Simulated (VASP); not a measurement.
# Cr2CoO4 (Cochromite): magnetic orders, part 2 of 3

Is Cr2CoO4 (Cochromite) a ferromagnet or an antiferromagnet at this level? The start is a cell from a database of measured crystal structures.

VASP 6.6.1, plane waves and PAW; the level of theory is named at each step.

Still holding for the runs below: The magnetic state follows from one typed start and may not be the lowest.

So far: Set-up; Magnetic order, start order ferro.

### Step 2. Magnetic order, start order ferro (continued)

Level of this step: PBE, DFT+U (Co d 3.5 eV, Cr d 3.5 eV), spin-polarised, from parallel moments; plane waves and PAW (Cr_pv, Co, O) (VASP).

Valence density in the ac plane at fractional y = 0.342, with atoms of O within 0.2 Å of it. It is the smooth field of the valence electrons, not physical close to the nuclei.

Ten even steps from '0' (0.1 e/Å³) to '9' (7.3 e/Å³), each cell a mean:
```
0000377200002652
1000169510001695
1000014310000266
1000000100000012
0000000000000000
0000000000000000
0000000000000000
0000110000000110
0000253100001352
2000278300000497
3000147510000167
2000012210000013
0000000000000000
0000000000000000
0000000000000000
0000232000001110
```
Columns run along a (5.9 Å), rows up along c (5.9 Å). Atoms in or near the plane, at fractional coordinates: O at (0.91, 0.36), O at (0.36, 0.36), O at (0.89, 0.89), O at (0.36, 0.91).

The largest moment at the end is 2.98 μB, and the moments of the cell sum to 18.00 μB.

### Step 3. Magnetic order, start order antiferro

This step: PBE, DFT+U (Co d 3.5 eV, Cr d 3.5 eV), spin-polarised, from moments of both signs; plane waves and PAW (Cr_pv, Co, O) (VASP 6.6.1).

INCAR reads:

```
SYSTEM = Cr2CoO4
PREC = Normal
ENCUT = 480
EDIFF = 1E-06
NELM = 150
ISMEAR = -1
SIGMA = 0.05
LREAL = .FALSE.
ALGO = Normal
GGA = PE
NBANDS = 79
ISPIN = 2
MAGMOM = 3 3 -3 -3 3 -3 0 0 0 0 0 0 0 0
LDAU = .TRUE.
LDAUTYPE = 2
LDAUL = 2 2 -1
LDAUU = 3.5 3.5 0
LDAUJ = 0 0 0
LDAUPRINT = 1
LASPH = .TRUE.
LMAXMIX = 4
LORBIT = 11
LWAVE = .FALSE.
LCHARG = .TRUE.
KPAR = 4
AMIX = 0.2
BMIX = 1E-04
AMIX_MAG = 0.8
BMIX_MAG = 1E-04
```

POSCAR reads:

```
Cr2CoO4
1.0
    0.0000000000      4.1673000000      4.1673000000
    4.1673000000      0.0000000000      4.1673000000
    4.1673000000      4.1673000000      0.0000000000
Cr Co O
4 2 8
Direct
    0.1250000000      0.1250000000      0.1250000000
    0.6250000000      0.1250000000      0.1250000000
    0.1250000000      0.1250000000      0.6250000000
    0.1250000000      0.6250000000      0.1250000000
    0.7500000000      0.7500000000      0.7500000000
    0.5000000000      0.5000000000      0.5000000000
    0.8860000000      0.8860000000      0.8860000000
    0.9080000000      0.3640000000      0.3640000000
    0.8860000000      0.8860000000      0.3420000000
    0.3640000000      0.9080000000      0.3640000000
    0.3420000000      0.8860000000      0.8860000000
    0.3640000000      0.3640000000      0.3640000000
    0.8860000000      0.3420000000      0.8860000000
    0.3640000000      0.3640000000      0.9080000000
```

KPOINTS reads:

```
Automatic mesh
0
Gamma
6 6 6
0 0 0
```

PAW data sets: Cr_pv, Co and O (PBE family, release 64).

The run is started by

```sh
mpirun -np 4 vasp_std
```

The log of the run:

```text
[... set-up lines as in an earlier step ...]
 entering main loop
       N       E                     dE             d eps       ncg     rms          rms(c)
DAV:   1     0.155662986367E+04    0.15566E+04   -0.54950E+04  9512   0.161E+03
DAV:   2     0.117921282559E+03   -0.14387E+04   -0.13193E+04  9567   0.491E+02
DAV:   3    -0.105584267715E+03   -0.22351E+03   -0.20979E+03 10501   0.202E+02
DAV:   4    -0.118576062512E+03   -0.12992E+02   -0.12749E+02 10702   0.495E+01
DAV:   5    -0.118957778690E+03   -0.38172E+00   -0.38075E+00 12862   0.886E+00    0.494E+01
DAV:   6    -0.102787175232E+03    0.16171E+02   -0.57569E+01 13347   0.516E+01    0.336E+01
DAV:   7    -0.103940921035E+03   -0.11537E+01   -0.17304E+01 13365   0.305E+01    0.239E+01
DAV:   8    -0.104348914733E+03   -0.40799E+00   -0.23603E+00 12215   0.119E+01    0.199E+01
DAV:   9    -0.104742094737E+03   -0.39318E+00   -0.49346E-01 11892   0.386E+00    0.954E+00
DAV:  10    -0.104910538408E+03   -0.16844E+00   -0.21142E-01 11132   0.352E+00    0.165E+00
DAV:  11    -0.104917879468E+03   -0.73411E-02   -0.44786E-02 10998   0.132E+00    0.758E-01
DAV:  12    -0.104915993598E+03    0.18859E-02   -0.19811E-02 10847   0.788E-01    0.476E-01
DAV:  13    -0.104917298570E+03   -0.13050E-02   -0.23362E-03 13985   0.386E-01    0.203E-01
DAV:  14    -0.104917279443E+03    0.19127E-04   -0.73221E-04 10453   0.131E-01    0.128E-01
DAV:  15    -0.104917430431E+03   -0.15099E-03   -0.14630E-04 12499   0.118E-01    0.489E-02
DAV:  16    -0.104917432006E+03   -0.15758E-05   -0.53041E-05 11901   0.811E-02    0.196E-02
DAV:  17    -0.104917433996E+03   -0.19897E-05   -0.11674E-05 10507   0.198E-02    0.129E-02
DAV:  18    -0.104917435316E+03   -0.13194E-05   -0.67013E-06 11377   0.183E-02    0.753E-03
DAV:  19    -0.104917435513E+03   -0.19731E-06   -0.22472E-06  7193   0.142E-02
   1 F= -.10491744E+03 E0= -.10491744E+03  d E =-.102338E-10  mag=     0.0000
```

Wall time 4.6 min (4 MPI ranks of AMD EPYC 7R43, shared host); peak memory 1.9 GiB.

OUTCAR, selected parts (step 3):

```text
 Found     30 irreducible k-points:

   k-points           NKPTS =     30   k-points in BZ     NKDIM =     30   number of bands    NBANDS=     79

   NELECT =     114.0000    total number of electrons

atom =   1  type =  1  l = 2

 onsite density matrix

spin component  1

  0.9471  0.0003  0.0178  0.0003  0.0006
  0.0003  0.9504 -0.0052  0.0003  0.0091
  0.0178 -0.0052  0.3042 -0.0094 -0.0050
  0.0003  0.0003 -0.0094  0.9471 -0.0151
  0.0006  0.0091 -0.0050 -0.0151  0.3100

spin component  2

  0.0495 -0.0002 -0.0052  0.0005 -0.0000
 -0.0002  0.0509  0.0038 -0.0002 -0.0066
 -0.0052  0.0038  0.2270  0.0026  0.0026
  0.0005 -0.0002  0.0026  0.0495  0.0045
 -0.0000 -0.0066  0.0026  0.0045  0.2239

 occupancies and eigenvectors

  o =  0.0488  v =  0.0000  0.0000  0.0000  0.0000  0.0000  0.7067  0.0000  0.0305 -0.7067  0.0176      0.0000  0.0000  0.0000  0.0000  0.0000  0.0000  0.0000  0.0000  0.0000  0.0000
  o =  0.0498  v =  0.0000  0.0000  0.0000  0.0000  0.0000 -0.6925 -0.2016 -0.0058 -0.6925  0.0101      0.0000  0.0000  0.0000  0.0000  0.0000  0.0000  0.0000  0.0000  0.0000  0.0000
  o =  0.0506  v =  0.0000  0.0000  0.0000  0.0000  0.0000 -0.1420  0.9785 -0.0238 -0.1420  0.0413      0.0000  0.0000  0.0000  0.0000  0.0000  0.0000  0.0000  0.0000  0.0000  0.0000
  o =  0.2228  v =  0.0000  0.0000  0.0000  0.0000  0.0000 -0.0148  0.0443  0.4994 -0.0148 -0.8650      0.0000  0.0000  0.0000  0.0000  0.0000  0.0000  0.0000  0.0000  0.0000  0.0000
  o =  0.2287  v =  0.0000  0.0000  0.0000  0.0000  0.0000  0.0249 -0.0000 -0.8655 -0.0249 -0.4997      0.0000  0.0000  0.0000  0.0000  0.0000  0.0000  0.0000  0.0000  0.0000  0.0000
  o =  0.3005  v = -0.0243  0.0000  0.8655  0.0243  0.4997  0.0000  0.0000  0.0000  0.0000  0.0000      0.0000  0.0000  0.0000  0.0000  0.0000  0.0000  0.0000  0.0000  0.0000  0.0000
  o =  0.3125  v =  0.0132 -0.0164 -0.4998  0.0132  0.8658  0.0000  0.0000  0.0000  0.0000  0.0000      0.0000  0.0000  0.0000  0.0000  0.0000  0.0000  0.0000  0.0000  0.0000  0.0000
  o =  0.9475  v = -0.7067 -0.0000 -0.0298  0.7067 -0.0172  0.0000  0.0000  0.0000  0.0000  0.0000      0.0000  0.0000  0.0000  0.0000  0.0000  0.0000  0.0000  0.0000  0.0000  0.0000
  o =  0.9476  v =  0.7054 -0.0665  0.0099  0.7054 -0.0171  0.0000  0.0000  0.0000  0.0000  0.0000      0.0000  0.0000  0.0000  0.0000  0.0000  0.0000  0.0000  0.0000  0.0000  0.0000
  o =  0.9506  v =  0.0472  0.9977 -0.0076  0.0472  0.0131  0.0000  0.0000  0.0000  0.0000  0.0000      0.0000  0.0000  0.0000  0.0000  0.0000  0.0000  0.0000  0.0000  0.0000  0.0000

atom =   2  type =  1  l = 2

 onsite density matrix

spin component  1

  0.9471 -0.0003 -0.0178  0.0003 -0.0006
 -0.0003  0.9504 -0.0052 -0.0003  0.0091
 -0.0178 -0.0052  0.3042  0.0094 -0.0050
  0.0003 -0.0003  0.0094  0.9471  0.0151
 -0.0006  0.0091 -0.0050  0.0151  0.3100

spin component  2

  0.0495  0.0002  0.0052  0.0005  0.0000
  0.0002  0.0509  0.0038  0.0002 -0.0066
  0.0052  0.0038  0.2270 -0.0026  0.0026
  0.0005  0.0002 -0.0026  0.0495 -0.0045
  0.0000 -0.0066  0.0026 -0.0045  0.2239

 occupancies and eigenvectors

  o =  0.0488  v =  0.0000  0.0000  0.0000  0.0000  0.0000 -0.7067  0.0000  0.0305  0.7067  0.0176      0.0000  0.0000  0.0000  0.0000  0.0000  0.0000  0.0000  0.0000  0.0000  0.0000
  o =  0.0498  v =  0.0000  0.0000  0.0000  0.0000  0.0000  0.6925 -0.2016 -0.0058  0.6925  0.0101      0.0000  0.0000  0.0000  0.0000  0.0000  0.0000  0.0000  0.0000  0.0000  0.0000
  o =  0.0506  v =  0.0000  0.0000  0.0000  0.0000  0.0000  0.1420  0.9785 -0.0238  0.1420  0.0413      0.0000  0.0000  0.0000  0.0000  0.0000  0.0000  0.0000  0.0000  0.0000  0.0000
  o =  0.2228  v =  0.0000  0.0000  0.0000  0.0000  0.0000  0.0148  0.0443  0.4994  0.0148 -0.8650      0.0000  0.0000  0.0000  0.0000  0.0000  0.0000  0.0000  0.0000  0.0000  0.0000
  o =  0.2287  v =  0.0000  0.0000  0.0000  0.0000  0.0000 -0.0249 -0.0000 -0.8655  0.0249 -0.4997      0.0000  0.0000  0.0000  0.0000  0.0000  0.0000  0.0000  0.0000  0.0000  0.0000
  o =  0.3005  v =  0.0243 -0.0000  0.8655 -0.0243  0.4997  0.0000  0.0000  0.0000  0.0000  0.0000      0.0000  0.0000  0.0000  0.0000  0.0000  0.0000  0.0000  0.0000  0.0000  0.0000
  o =  0.3125  v = -0.0132 -0.0164 -0.4998 -0.0132  0.8658  0.0000  0.0000  0.0000  0.0000  0.0000      0.0000  0.0000  0.0000  0.0000  0.0000  0.0000  0.0000  0.0000  0.0000  0.0000
  o =  0.9475  v =  0.7067 -0.0000 -0.0298 -0.7067 -0.0172  0.0000  0.0000  0.0000  0.0000  0.0000      0.0000  0.0000  0.0000  0.0000  0.0000  0.0000  0.0000  0.0000  0.0000  0.0000
  o =  0.9476  v = -0.7054 -0.0665  0.0099 -0.7054 -0.0171  0.0000  0.0000  0.0000  0.0000  0.0000      0.0000  0.0000  0.0000  0.0000  0.0000  0.0000  0.0000  0.0000  0.0000  0.0000
  o =  0.9506  v = -0.0472  0.9977 -0.0076 -0.0472  0.0131  0.0000  0.0000  0.0000  0.0000  0.0000      0.0000  0.0000  0.0000  0.0000  0.0000  0.0000  0.0000  0.0000  0.0000  0.0000

atom =   3  type =  1  l = 2

 onsite density matrix

spin component  1

  0.0495  0.0002 -0.0052 -0.0005 -0.0000
  0.0002  0.0509 -0.0038 -0.0002  0.0066
 -0.0052 -0.0038  0.2270 -0.0026  0.0026
 -0.0005 -0.0002 -0.0026  0.0495 -0.0045
 -0.0000  0.0066  0.0026 -0.0045  0.2239

spin component  2

  0.9471 -0.0003  0.0178 -0.0003  0.0006
 -0.0003  0.9504  0.0052  0.0003 -0.0091
  0.0178  0.0052  0.3042  0.0094 -0.0050
[...]
o =  0.9679  v =  0.0000  0.0000  0.0000  0.0000  0.0000  0.0000  0.0505 -0.4994 -0.0000  0.8649      0.0000  0.0000  0.0000  0.0000  0.0000  0.0000  0.0000  0.0000  0.0000  0.0000
  o =  0.9680  v =  0.0000  0.0000  0.0000  0.0000  0.0000  0.0000  0.0000  0.8660 -0.0000  0.5000      0.0000  0.0000  0.0000  0.0000  0.0000  0.0000  0.0000  0.0000  0.0000  0.0000
  o =  0.9869  v =  0.0000  0.0000  0.0000  0.0000  0.0000 -0.7071  0.0000 -0.0000  0.7071  0.0000      0.0000  0.0000  0.0000  0.0000  0.0000  0.0000  0.0000  0.0000  0.0000  0.0000
  o =  0.9877  v =  0.0000  0.0000  0.0000  0.0000  0.0000  0.0000  0.9987  0.0253 -0.0000 -0.0438      0.0000  0.0000  0.0000  0.0000  0.0000  0.0000  0.0000  0.0000  0.0000  0.0000
  o =  0.9882  v =  0.0000  0.0000  0.0000  0.0000  0.0000 -0.7071 -0.0000  0.0000 -0.7071 -0.0000      0.0000  0.0000  0.0000  0.0000  0.0000  0.0000  0.0000  0.0000  0.0000  0.0000

 E-fermi :   6.6613

 spin component 1
 k-point     1 :       0.0000    0.0000    0.0000
  band No.  band energies     occupation
    ...
     53       4.7482      1.00000
     54       4.8045      1.00000
     55       4.8723      1.00000
     56       4.8872      1.00000
     57       4.8934      1.00000
     58       8.8483      0.00000
     59       8.8816      0.00000
     60       8.9809      0.00000
     61       9.2672      0.00000
     62       9.4517      0.00000
    ...

 k-point     2 :       0.1667    0.0000    0.0000
  band No.  band energies     occupation
    ...
     53       4.7025      1.00000
     54       4.7908      1.00000
     55       4.8611      1.00000
     56       5.0400      1.00000
     57       5.0878      1.00000
     58       8.8247      0.00000
     59       8.8437      0.00000
     60       8.8873      0.00000
     61       9.2179      0.00000
     62       9.4495      0.00000
    ...

 k-point     3 :       0.3333    0.0000    0.0000
  band No.  band energies     occupation
    ...
     53       4.7444      1.00000
     54       4.8345      1.00000
     55       4.9378      1.00000
     56       5.2501      1.00000
     57       5.2952      1.00000
     58       8.7449      0.00000
     59       8.7566      0.00000
     60       8.8283      0.00000
     61       9.1578      0.00000
     62       9.3849      0.00000
    ...

 k-point     4 :       0.5000    0.0000    0.0000
  band No.  band energies     occupation
    ...
     53       4.7065      1.00000
     54       4.8751      1.00000
     55       4.9977      1.00000
     56       5.3332      1.00000
     57       5.3809      1.00000
     58       8.7085      0.00000
     59       8.7114      0.00000
     60       8.8085      0.00000
     61       9.1496      0.00000
     62       9.3373      0.00000
    ...

  Total        7.9834089      8.1430873      8.1430873      0.0000000     -0.0000000      0.0000000
  in kB       88.3699613     90.1374727     90.1374727      0.0000000     -0.0000000      0.0000000
  external PRESSURE =      89.5483023 kB  Pullay stress =       0.0000000 kB

 POSITION                                       TOTAL-FORCE (eV/Angst)
 -----------------------------------------------------------------------------------
      1.04183      1.04183      1.04183         0.040809      0.049355      0.049355
      1.04183      3.12548      3.12548         0.040809     -0.049355     -0.049355
      3.12548      3.12548      1.04183         0.040809      0.049355     -0.049355
      3.12548      1.04183      3.12548         0.040809     -0.049355      0.049355
      6.25095      6.25095      6.25095         0.051934     -0.000000      0.000000
      4.16730      4.16730      4.16730         0.051934     -0.000000      0.000000
      7.38446      7.38446      7.38446        -0.225815     -0.128133     -0.128133
      3.03379      5.30081      5.30081         0.159039     -0.129294     -0.129294
      5.11744      5.11744      7.38446         0.159039      0.129294     -0.129294
      5.30081      3.03379      5.30081        -0.225815      0.128133     -0.128133
      7.38446      5.11744      5.11744        -0.225815      0.128133      0.128133
      3.03379      3.03379      3.03379         0.159039      0.129294      0.129294
      5.11744      7.38446      5.11744         0.159039     -0.129294      0.129294
      5.30081      5.30081      3.03379        -0.225815     -0.128133      0.128133
 -----------------------------------------------------------------------------------
    total drift:                                0.000325      0.000001      0.000001

  FREE ENERGIE OF THE ION-ELECTRON SYSTEM (eV)
  ---------------------------------------------------
  free  energy   TOTEN  =      -104.9174355128 eV

  energy  without entropy=     -104.9174355128  energy(sigma->0) =     -104.91743551

 total charge
# of ion       s       p       d       tot
------------------------------------------
    1        0.306   6.359   4.028  10.693
    2        0.306   6.359   4.028  10.693
    3        0.306   6.359   4.028  10.693
    4        0.306   6.359   4.028  10.693
    5        0.343   0.424   7.143   7.910
    6        0.343   0.424   7.143   7.910
    7        1.557   3.521   0.000   5.078
    8        1.557   3.521   0.000   5.079
    9        1.557   3.521   0.000   5.079
   10        1.557   3.521   0.000   5.078
   11        1.557   3.521   0.000   5.078
   12        1.557   3.521   0.000   5.079
   13        1.557   3.521   0.000   5.079
   14        1.557   3.521   0.000   5.078
--------------------------------------------------
tot         14.367  54.454  30.397  99.218

 magnetization (x)
# of ion       s       p       d       tot
------------------------------------------
    1        0.020   0.027   2.852   2.900
    2        0.020   0.027   2.852   2.900
    3       -0.020  -0.027  -2.852  -2.900
    4       -0.020  -0.027  -2.852  -2.900
    5        0.016   0.045   2.627   2.688
    6       -0.016  -0.045  -2.627  -2.688
    7        0.004   0.036   0.000   0.040
    8       -0.003  -0.023   0.000  -0.026
    9        0.003   0.023   0.000   0.026
   10       -0.004  -0.036   0.000  -0.040
   11        0.004   0.036   0.000   0.040
   12       -0.003  -0.023   0.000  -0.026
   13        0.003   0.023   0.000   0.026
   14       -0.004  -0.036   0.000  -0.040
--------------------------------------------------
tot          0.000   0.000  -0.000  -0.000

[... 7 parts as in an earlier step ...]

[... 9 further parts left out ...]
```

This step gave:

```yaml
electronic_cycles: 19
free_energy_toten: -104.9174 eV
fermi_energy: 6.661 eV
gap_on_the_k_mesh: 2.646 eV
least_direct_gap_on_the_k_mesh: 2.646 eV
```

Spin moment in the PAW sphere by atom:

| atom | spin moment in the PAW sphere (μB) |
| --- | --- |
| Cr1 | 2.90 |
| Cr2 | 2.90 |
| Cr3 | -2.90 |
| Cr4 | -2.90 |
| Co5 | 2.69 |
| Co6 | -2.69 |
| O7 | 0.04 |
| O8 | -0.03 |
| O9 | 0.03 |
| O10 | -0.04 |
| O11 | 0.04 |
| O12 | -0.03 |
| O13 | 0.03 |
| O14 | -0.04 |

Force by atom:

| atom | x (eV/Å) | y (eV/Å) | z (eV/Å) | size |
| --- | --- | --- | --- | --- |
| Cr1 | 0.041 | 0.049 | 0.049 | 0.081 |
| Cr2 | 0.041 | -0.049 | -0.049 | 0.081 |
| Cr3 | 0.041 | 0.049 | -0.049 | 0.081 |
| Cr4 | 0.041 | -0.049 | 0.049 | 0.081 |
| Co5 | 0.052 | 0.000 | 0.000 | 0.052 |
| Co6 | 0.052 | 0.000 | 0.000 | 0.052 |
| O7 | -0.226 | -0.128 | -0.128 | 0.290 |
| O8 | 0.159 | -0.129 | -0.129 | 0.242 |
| O9 | 0.159 | 0.129 | -0.129 | 0.242 |
| O10 | -0.226 | 0.128 | -0.128 | 0.290 |
| O11 | -0.226 | 0.128 | 0.128 | 0.290 |
| O12 | 0.159 | 0.129 | 0.129 | 0.242 |
| O13 | 0.159 | -0.129 | 0.129 | 0.242 |
| O14 | -0.226 | -0.128 | 0.128 | 0.290 |

Spin density in the ac plane at fractional y = 0.342, with atoms of O within 0.2 Å of it.

Ten even steps from '_' (-0.44 e/Å³) to '@' (0.12 e/Å³), each cell a mean:
```
%%%%%%%%##****##%%%%%%%%##%%####
##%%%%%%##******##%%%%%%####%%##
############################@@@@
%%############%%############%%%%
################################
****##########**==**##########**
++++**########**__..**########**
**++**########**::__==##########
##**####%%######******########%%
%%######%%%%**################%%
############++**############**++
############****##############**
################%%%%########%%##
@@%%%%######%%%%@@%%%%######%%%%
@@@@%%######%%%%@@@@%%%%####%%%%
@@@@@@%%######%%@@@@@@%%######%%
```
Columns run along a (5.9 Å), rows up along c (5.9 Å). Atoms in or near the plane, at fractional coordinates: O at (0.91, 0.36), O at (0.36, 0.36), O at (0.89, 0.89), O at (0.36, 0.91).

Valence density in the ac plane at fractional y = 0.342, with atoms of O within 0.2 Å of it. It is the smooth field of the valence electrons, not physical close to the nuclei.

Values in e/Å³, 16 rows by 16 columns, each cell a mean:
```
0.4 0.2 0.2 0.6 2.4 5.7 5.5 2.1 0.5 0.2 0.2 0.5 1.9 4.4 4.3 1.7
1.0 0.3 0.1 0.3 1.3 4.5 6.6 3.8 0.9 0.2 0.1 0.3 1.4 4.9 7.3 4.3
1.4 0.3 0.1 0.1 0.4 1.5 3.1 2.7 0.9 0.3 0.1 0.1 0.5 2.1 4.9 4.4
1.0 0.3 0.1 0.1 0.1 0.3 0.8 1.0 0.6 0.2 0.1 0.1 0.2 0.5 1.4 1.9
0.5 0.2 0.1 0.1 0.1 0.1 0.3 0.4 0.3 0.2 0.1 0.1 0.1 0.1 0.3 0.5
0.3 0.2 0.1 0.1 0.1 0.1 0.2 0.4 0.5 0.4 0.2 0.1 0.1 0.1 0.1 0.2
0.3 0.2 0.2 0.2 0.3 0.2 0.3 0.5 0.7 0.7 0.4 0.2 0.2 0.3 0.2 0.2
0.3 0.3 0.3 0.5 0.9 0.9 0.6 0.4 0.6 0.8 0.5 0.3 0.6 0.9 0.9 0.5
0.6 0.3 0.3 0.7 2.1 3.7 2.6 0.9 0.4 0.5 0.4 0.4 1.0 2.7 3.8 2.0
1.7 0.4 0.2 0.5 2.2 5.8 6.3 2.6 0.6 0.3 0.2 0.3 0.8 3.1 6.6 5.5
2.6 0.7 0.2 0.3 1.0 3.4 5.8 3.7 0.9 0.2 0.1 0.1 0.3 1.5 4.4 5.7
1.7 0.7 0.2 0.2 0.3 1.0 2.2 2.2 0.9 0.3 0.1 0.1 0.1 0.4 1.3 2.4
0.7 0.4 0.2 0.2 0.2 0.3 0.5 0.7 0.5 0.2 0.1 0.1 0.1 0.1 0.3 0.6
0.3 0.3 0.2 0.2 0.2 0.2 0.2 0.3 0.3 0.2 0.1 0.1 0.1 0.1 0.1 0.2
0.3 0.3 0.3 0.4 0.7 0.7 0.4 0.3 0.3 0.2 0.2 0.2 0.3 0.3 0.3 0.2
0.3 0.3 0.3 0.7 1.7 2.6 1.7 0.6 0.3 0.3 0.3 0.5 1.0 1.4 1.0 0.4
```
Columns run along a (5.9 Å), rows up along c (5.9 Å). Atoms in or near the plane, at fractional coordinates: O at (0.91, 0.36), O at (0.36, 0.36), O at (0.89, 0.89), O at (0.36, 0.91).

The largest moment at the end is 2.90 μB, and the moments of the cell sum to 0.00 μB.

[end of part 2 of 3]

[Lines on the potential files, build, host, timing and source positions are cut from VASP's logs without a mark.]

[Logs are printed without paths, hosts, clocks, repeated set-up lines and the standing remarks that a program may print on its own settings, such as how far it seeks lower states.]

[Hosts, paths, dates, database ids (printed as entryN), source tags and the programs' standing remarks are cut or masked in the printed files.]

[Runs that stopped without an error message from VASP are left out.]

[In band tables of VASP the shares of atoms and orbitals are scaled to a sum of 1 inside the atoms' spheres.]
